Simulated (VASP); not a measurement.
# Si (P6_3/mmc) in VASP: a series of runs

Aim: see how the results for Si move with the level of theory and the settings. Levels: LDA, r2SCAN, r2SCAN+rVV10. Tasks: single point.

Everything below comes from runs of VASP 6.6.1. Logs are shortened: lines on timing, memory, paths and dates and some standing lists are left out, and cuts for length are marked.

### Step 1. The cell of the first run

Symmetry: P6_3/mmc, No. 194, hexagonal system. Conventional cell: a = 2.656 Å, b = 2.656 Å, c = 4.507 Å, α = 90.00°, β = 90.00°, γ = 120.00°. Si (site symmetry -6m2) has 12 Si at 2.66 to 2.73 Å within 3.5 Å.

### Step 2. Single point, LDA

Input file INCAR:

```
SYSTEM = Si
PREC     = Accurate       ! precision mode
ENCUT    = 520            ! plane-wave cutoff, eV
EDIFF    = 1E-7           ! SCF threshold, eV
ISMEAR   = -1             ! smearing method
SIGMA    = 0.05           ! smearing width, eV
LREAL    = .False.        ! projectors in reciprocal space
LASPH    = .True.         ! aspherical terms in the spheres
NELM     = 100            ! most SCF steps
ALGO     = Normal         ! electronic algorithm
ISIF     = 2              ! what is computed and relaxed
LWAVE    = .False.        ! write WAVECAR
LCHARG   = .True.         ! write CHGCAR
LELF     = .True.         ! ELF
LVHAR    = .True.       
NBANDS   = 11             ! bands
```

Input file KPOINTS:

```
regular mesh
0
Gamma
  15 15 8
  0 0 0
```

Input file POSCAR:

```
Si
1.0
    2.6558673203      0.0000000000      0.0000000000
   -1.3279336601      2.3000485684      0.0000000000
    0.0000000000      0.0000000000      4.5071282423
Si
2
Direct
    0.3333333333      0.6666666667      0.2500000000
    0.6666666667      0.3333333333      0.7500000000
```

Potentials or basis: VASP PAW LDA potentials, release 64 (Si).

On the command line:

```bash
$ cat potpaw_LDA.64/Si/POTCAR > POTCAR
$ mpirun -np 1 vasp_std > vasp.out
```

OUTCAR:

```text
SYSTEM = Si
   PREC = Accurate
   ENCUT = 520
   EDIFF = 1E-7
   ISMEAR = -1
   LREAL = .False.
   LASPH = .True.
   NELM = 100
   ISIF = 2

 ion  position               nearest neighbor table
   1  0.333  0.667  0.250-   2 2.73   2 2.73   2 2.73   2 2.73   2 2.73   2 2.73
   2  0.667  0.333  0.750-   1 2.73   1 2.73   1 2.73   1 2.73   1 2.73   1 2.73

  LATTYP: Found a hexagonal cell.
 ALAT       =     2.6558673203
 C/A-ratio  =     1.6970457100

  Lattice vectors:

 A1 = (   2.6558673203,   0.0000000000,   0.0000000000)
 A2 = (  -1.3279336601,   2.3000485684,   0.0000000000)
 A3 = (   0.0000000000,   0.0000000000,   4.5071282423)

Analysis of symmetry for initial positions (statically):
=====================================================================
 Subroutine PRICEL returns:
 Original cell was already a primitive cell.

 Routine SETGRP: Setting up the symmetry group for a
 hexagonal supercell.

 Subroutine GETGRP returns: Found 24 space group operations
 (whereof 12 operations were pure point group operations)
 out of a pool of 24 trial point group operations.

The static configuration has the point symmetry D_3d.
 The point group associated with its full space group is D_6h.

Analysis of symmetry for dynamics (positions and initial velocities):
=====================================================================
 Subroutine PRICEL returns:
 Original cell was already a primitive cell.

 Routine SETGRP: Setting up the symmetry group for a
 hexagonal supercell.

 Subroutine GETGRP returns: Found 24 space group operations
 (whereof 12 operations were pure point group operations)
 out of a pool of 24 trial point group operations.

The dynamic configuration has the point symmetry D_3d.
 The point group associated with its full space group is D_6h.

 Subroutine INISYM returns: Found 24 space group operations
 (whereof 12 operations are pure point group operations),
 and found     1 'primitive' translations

----------------------------------------------------------------------------------------

                                     Primitive cell

  volume of cell :      27.5324

  direct lattice vectors                    reciprocal lattice vectors
     2.655867320  0.000000000  0.000000000     0.376524833  0.217386714  0.000000000
    -1.327933660  2.300048568  0.000000000     0.000000000  0.434773428  0.000000000
     0.000000000  0.000000000  4.507128242     0.000000000  0.000000000  0.221870767

  length of vectors
     2.655867320  2.655867320  4.507128242     0.434773428  0.434773428  0.221870767

  position of ions in fractional coordinates (direct lattice)
     0.333333333  0.666666667  0.250000000
     0.666666667  0.333333333  0.750000000

  ion indices of the primitive-cell ions
   primitive index   ion index
                 1           1
                 2           2

----------------------------------------------------------------------------------------

 KPOINTS: regular mesh

Automatic generation of k-mesh.
 Grid dimensions read from file:
 generate k-points for:   15   15    8

 Generating k-lattice:

  Cartesian coordinates                     Fractional coordinates (reciprocal lattice)
     0.025101656  0.014492448  0.000000000     0.066666667  0.000000000  0.000000000
     0.000000000  0.028984895  0.000000000     0.000000000  0.066666667  0.000000000
     0.000000000  0.000000000  0.027733846     0.000000000  0.000000000  0.125000000

  Length of vectors
     0.028984895  0.028984895  0.027733846

  Shift w.r.t. Gamma in fractional coordinates (k-lattice)
     0.000000000  0.000000000  0.000000000

 Subroutine IBZKPT returns following result:
 ===========================================

 Found    135 irreducible k-points:

 Following reciprocal coordinates:
            Coordinates               Weight
  0.000000  0.000000  0.000000      1.000000
  0.066667  0.000000  0.000000      6.000000
  0.133333  0.000000  0.000000      6.000000
  0.200000  0.000000  0.000000      6.000000
  0.266667  0.000000  0.000000      6.000000
  0.333333  0.000000  0.000000      6.000000
[... 16 lines left out ...]
  0.333333  0.200000  0.000000     12.000000
  0.400000  0.200000  0.000000      6.000000
 [... further k-points ...]
   k-points           NKPTS =    135   k-points in BZ     NKDIM =    135   number of bands    NBANDS=     11
   number of dos      NEDOS =    301   number of ions     NIONS =      2
   total plane-waves  NPLWV =  14400
   dimension x,y,z NGX =    20 NGY =   20 NGZ =   36
   dimension x,y,z NGXF=    40 NGYF=   40 NGZF=   72
   ions per type =               2
   NGX,Y,Z   is equivalent  to a cutoff of  12.52, 12.52, 13.28 a.u.
   NGXF,Y,Z  is equivalent  to a cutoff of  25.04, 25.04, 26.56 a.u.
 SYSTEM =  Si
   PREC   = accura    normal or accurate (medium, high low for compatibility)
   ISTART =      0    job   : 0-new  1-cont  2-samecut
   ICHARG =      2    charge: 1-file 2-atom 10-const
   ISPIN  =      1    spin polarized calculation?
   LNONCOLLINEAR =      F non collinear calculations
   LSORBIT =      F    spin-orbit coupling
   LASPH  =      T    aspherical Exc in radial PAW
   ENCUT  =  520.0 eV  38.22 Ry    6.18 a.u.   4.94  4.94  8.38*2*pi/ulx,y,z
   NELM   =    100;   NELMIN=  2; NELMDL= -5     # of ELM steps
   EDIFF  = 0.1E-06   stopping-criterion for ELM
   LREAL  =      F    real-space projection
   EDIFFG = 0.1E-05   stopping-criterion for IOM
   NSW    =      0    number of steps for IOM
   IBRION =     -1    ionic relax: 0-MD 1-quasi-New 2-CG
   NFREE  =      0    steps in history (QN), initial steepest desc. (CG)
   ISIF   =      2    stress and relaxation
   ISYM   =      2    0-nonsym 1-usesym 2-fastsym
   POTIM  = 0.5000    time-step for ionic-motion
   TEBEG  =    0.0;   TEEND  =   0.0 temperature during run
   PSTRESS=    0.0 pullay stress
   NELECT =       8.0000    total number of electrons
   NUPDOWN=      -1.0000    fix difference up-down
   EMIN   =  10.00;   EMAX   =-10.00  energy-range for DOS
   EFERMI =   0.00;   METHOD = LEGACY
   ISMEAR =    -1;   SIGMA  =   0.05  broadening in eV -4-tet -1-fermi 0-gaus
   EFERMI_NEDOS =   21; number of points for ismear=-14 and -15
   IALGO  =     38    algorithm
   IMIX   =      4    mixing-type and parameters
     AMIX     =   0.40;   BMIX     =  1.00
     AMIX_MAG =   1.60;   BMIX_MAG =  1.00
  volume/ion in A,a.u.               =      13.77        92.90
  Fermi-wavevector in a.u.,A,eV,Ry     =   1.084319  2.049066 15.997018  1.175748
  Thomas-Fermi vector in A             =   2.220406
   LORBIT       =      0    0 simple, 1 ext, 2 COOP (PROOUT), +10 PAW based schemes
   GGA     = CA    functional components
   LHFCALC =     F    Hartree Fock is set to
   AEXX    =    0.0000 exact exchange contribution
   IVDW    =     0    specifies the selected vdW correction
   LEPSILON=     F    determine dielectric tensor
   LRPA    =     F    only Hartree local field effects (RPA)
 non-spin polarized calculation
  energy-cutoff  :      520.00
  volume of cell :       27.53
 maximum number of plane-waves:       768
 NGX is ok and might be reduce to    20
   NGX =  9   NGY =  9   NGZ = 17

 number of electron       8.0000001 magnetization

 Free energy of the ion-electron system (eV)
  ---------------------------------------------------
  ext. energy  EPLUGINS =         0.00000000
  ---------------------------------------------------
  free energy    TOTEN  =       -11.08803907 eV

  energy without entropy =      -11.08234759  energy(sigma->0) =      -11.08519333

 E-fermi :  10.8338     XC(G=0): -11.4662

 val. band max:       10.8255619939   @ k =   0.2667   0.2000   0.5000
 cond. band min:      10.8395859152   @ k =   0.4000   0.0000   0.1250
 fundamental gap:      0.0140239213
 Fermi energy:        10.8337761295

 k-point     1 :       0.0000    0.0000    0.0000
  band No.  band energies     occupation
      1      -4.0613      2.00000
      2       2.5120      2.00000
      3       3.4156      2.00000
      4      19.8840      0.00000
      5      19.8840      0.00000
      6      21.1663      0.00000
      7      21.1663      0.00000
      8      21.5070      0.00000
      9      21.8144      0.00000
     10      24.3618      0.00000
     11      24.9695      0.00000

 k-point     2 :       0.0667    0.0000    0.0000
  band No.  band energies     occupation
      1      -3.9395      2.00000
      2       2.6320      2.00000
      3       3.5306      2.00000
      4      18.1210      0.00000
      5      18.9501      0.00000
      6      20.6660      0.00000
      7      21.4685      0.00000
      8      22.1552      0.00000
      9      22.6782      0.00000
     10      23.3450      0.00000
     11      24.1237      0.00000

 k-point     3 :       0.1333    0.0000    0.0000
  band No.  band energies     occupation
      1      -3.5746      2.00000
      2       2.9910      2.00000
      3       3.8753      2.00000
      4      15.4397      0.00000
      5      17.7532      0.00000
      6      19.7746      0.00000
      7      20.9773      0.00000
      8      21.0552      0.00000
      9      22.3712      0.00000
     10      23.3814      0.00000
     11      23.8863      0.00000

 k-point     4 :       0.2000    0.0000    0.0000
  band No.  band energies     occupation
      1      -2.9680      2.00000
      2       3.5863      2.00000
      3       4.4488      2.00000
      4      12.7507      0.00000
      5      16.7200      0.00000
      6      18.4404      0.00000
      7      18.9847      0.00000
      8      19.4473      0.00000
      9      21.5730      0.00000
     10      23.2029      0.00000
     11      23.6972      0.00000
[... 239 lines left out ...]
 k-point    22 :       0.2667    0.2000    0.0000
  band No.  band energies     occupation
      1       0.3914      2.00000
      2       6.7663      2.00000
      3       7.5206      2.00000
      4       7.6191      2.00000
      5       9.2207      2.00000
      6      13.6055      0.00000
      7      14.2802      0.00000
      8      15.2414      0.00000
      9      17.1367      0.00000
     10      24.0286      0.00000
     11      25.9102      0.00000

 k-point    23 :       0.3333    0.2000    0.0000
  band No.  band energies     occupation
      1       1.8059      2.00000
      2       5.3472      2.00000
      3       8.2065      2.00000
      4       8.9020      2.00000
      5       8.9127      2.00000
      6      11.6746      0.00000
      7      12.5187      0.00000
      8      14.9178      0.00000
      9      16.5988      0.00000
     10      23.7996      0.00000
     11      26.8836      0.00000

 k-point    24 :       0.4000    0.2000    0.0000
  band No.  band energies     occupation
      1       3.2086      2.00000
      2       3.7362      2.00000
      3       8.6747      2.00000
      4       9.6093      2.00000
      5       9.9177      2.00000
      6      10.1811      2.00000
      7      11.3384      0.00008
      8      14.8107      0.00000
      9      16.4372      0.00000
     10      23.7157      0.00000
     11      27.5311      0.00000

 [... further k-points ...]
[... 5 lines left out ...]
  --------------------------------------------------------------------------------------
  -------------------------------------------------------------------------------------
  Total        0.0136355      0.0136355      0.0108897      0.0000000      0.0000000      0.0000000
  in kB        0.7934827      0.7934827      0.6336967      0.0000000      0.0000000      0.0000000
  external PRESSURE =       0.7402207 kB  Pullay stress =       0.0000000 kB

 VOLUME and BASIS-vectors are now :
 -----------------------------------------------------------------------------
  energy-cutoff  :      520.00
  volume of cell :       27.53
      direct lattice vectors                 reciprocal lattice vectors
     2.655867320  0.000000000  0.000000000     0.376524833  0.217386714  0.000000000
    -1.327933660  2.300048568  0.000000000     0.000000000  0.434773428  0.000000000
     0.000000000  0.000000000  4.507128242     0.000000000  0.000000000  0.221870767

 POSITION                                       TOTAL-FORCE (eV/Angst)
 -----------------------------------------------------------------------------------
     -0.00000      1.53337      1.12678         0.000000      0.000000      0.000000
      1.32793      0.76668      3.38035        -0.000000     -0.000000      0.000000
 -----------------------------------------------------------------------------------
    total drift:                               -0.000000      0.000000     -0.000000

  FREE ENERGIE OF THE ION-ELECTRON SYSTEM (eV)
  ---------------------------------------------------
  free  energy   TOTEN  =       -11.0880390717 eV

  energy  without entropy=      -11.0823475926  energy(sigma->0) =      -11.08519333
```

Run time: 11 s. Hardware: 1 thread of Intel Xeon 6975P-C (Granite Rapids), shared host; peak memory 0.14 GiB.

Results:

| Quantity | Value |
| --- | --- |
| Free energy | -11.0880 eV |
| Pressure | 0.1 GPa |
| Band gap on the k mesh | zero (band 4 reaches 19.88 eV, above the bottom of band 5 at 7.07 eV) |

Levels at points of the mesh, in eV from the Fermi level:
```csv
k point,band 2,band 3,band 4,band 5,band 6,band 7
"(0.00, 0.00, 0.00)",-8.32,-7.42,9.05,9.05,10.33,10.33
"(0.00, 0.00, 0.50)",-13.12,0.55,0.55,10.40,10.40,10.40
```

### Step 3. Single point, r2SCAN

This run uses another cell than the first one, of 13.68 Å³/atom, 0.993 times its volume.

Input file POSCAR:

```
Si
1.0
    2.6495814104      0.0000000000      0.0000000000
   -1.3247907052      2.2946048108      0.0000000000
    0.0000000000      0.0000000000      4.4985769588
Si
2
Direct
    0.3333333333      0.6666666667      0.2500000000
    0.6666666667      0.3333333333      0.7500000000
```

Input file INCAR.step1:

```
PREC = Accurate ; ENCUT = 520
ISMEAR = -1 ; SIGMA = 0.05
LREAL = F ; LASPH = T
NELM = 100 ; NBANDS = 11
GGA = PE ; ALGO = Normal
EDIFF = 1E-4 ; LWAVE = T
LCHARG = F
```

Input file INCAR.step2:

```
PREC = Accurate ; ENCUT = 520
EDIFF = 1E-7 ; ISMEAR = -1
SIGMA = 0.05 ; LREAL = F
LASPH = T ; NELM = 100
ALGO = Normal ; ISIF = 2
LWAVE = F ; LCHARG = F
METAGGA = R2SCAN ; LMIXTAU = T
NBANDS = 11 ; ISTART = 1
```

Input file KPOINTS:

```
Automatic mesh
0
Gamma
  15 15 8
```

Potentials or basis: VASP PAW PBE potentials, release 64 (Si).

On the command line:

```bash
$ cat potpaw_PBE.64/Si/POTCAR > POTCAR
$ cp INCAR.step1 INCAR
$ mpirun -np 1 vasp_std > vasp.out
$ cp INCAR.step2 INCAR
$ mpirun -np 1 vasp_std > vasp.out
```

It took 55 s on 1 thread of Intel Xeon 6975P-C (Granite Rapids), shared host; peak memory 0.15 GiB.

Results (log left out):

```yaml
Free_energy: -16.1468 eV
Pressure: 0.1 GPa
Band_gap_on_the_k_mesh: zero (band 4 reaches 20.91 eV, above the bottom of band 5 at 6.88 eV)
```

Levels at points of the mesh, in eV from the Fermi level:
```
           k point  band 1  band 2  band 3  band 4  band 5  band 6  band 7  band 8
(0.00, 0.00, 0.00)  -15.95   -8.81   -8.07    9.91    9.91   11.09   11.09   11.62
(0.00, 0.00, 0.50)  -14.06  -14.06    0.57    0.57   11.42   11.42   11.42   11.42
```

Caveat: the PAW data sets were made with another functional, which shifts forces and pressure a little.

(Part 1 of 2 ends here.)
